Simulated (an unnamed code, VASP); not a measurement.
## Two plane-wave programs on Rb2Pd

Contents of INCAR:

```
SYSTEM = Rb2Pd
  PREC = Accurate
  ENCUT = 520
  EDIFF = 1E-6
  ISMEAR = 0
  SIGMA = 0.1
  LREAL = .FALSE.
  LASPH = .TRUE.
  NELM = 100
  ALGO = Normal
  ISIF = 2
  LWAVE = .FALSE.
  LCHARG = .TRUE.
  GGA = PS
  LELF = .TRUE.
  LVHAR = .TRUE.
  NBANDS = 21
```

File KPOINTS:

```
Automatic mesh
0
G
  9 9 12
  0 0 0
```

POSCAR

```
Rb2Pd
1.0
    5.4664429249      0.0000000000      0.0000000000
   -2.7332214625      4.7340784414      0.0000000000
    0.0000000000      0.0000000000      3.7429265317
Rb Pd
2 1
Direct
    0.3333333333      0.6666666667      0.5000000000
    0.6666666667      0.3333333333      0.5000000000
    0.0000000000      0.0000000000      0.0000000000
```

Input for the unnamed code:

```yaml
crystal:
  lattice:
    - [5.4664429249, 0.0, 0.0]
    - [-2.7332214625, 4.7340784414, 0.0]
    - [0.0, 0.0, 3.7429265317]
  atoms:
    - { symbol: Rb, position: [0.3333333333, 0.6666666667, 0.5] }
    - { symbol: Rb, position: [0.6666666667, 0.3333333333, 0.5] }
    - { symbol: Pd, position: [0.0, 0.0, 0.0] }
basis:
  ecutwfc: 420
kpoints:
  mp_grid: { grid: [9, 9, 12] }
hamiltonian:
  xc: pbesol
scf:
  occupations: { method: gaussian, width: 0.1 }
output:
  forces: true
  stress: true
  eigenvalues: true
  populations: true
```

Alike in both runs: task single point; functional PBEsol; k mesh 9 × 9 × 12; occupations gaussian, width 0.1 eV; no spin polarisation.

|  | VASP | unnamed code |
| --- | --- | --- |
| version | VASP 6.6.1 | unnamed code |
| potentials or method | VASP PAW PBE potentials, release 64 (Rb_sv, Pd), cutoff 520 eV | scalar-relativistic, plane waves, PAW |
| valence electrons in the cell | 28 | 36 |

The unnamed code gave:

```
gap on the k mesh at the Fermi level (eV)                     : none
pressure (GPa)                                                : 0.5
traceless stress, the component that is largest in VASP (GPa) : -1.11
```

Q: Which values does VASP return?

A: gap on the k mesh at the Fermi level (eV): none; pressure (GPa): 0.5; traceless stress, the component that is largest in VASP (GPa): -1.16.

VASP's potentials were made for PBE, not for PBEsol. A gap of «none» marks a metal or a gap that the smearing closes. VASP's potentials hold 28 valence electrons a cell and the unnamed code's 36, so a difference there can come from the potentials and not from the codes.
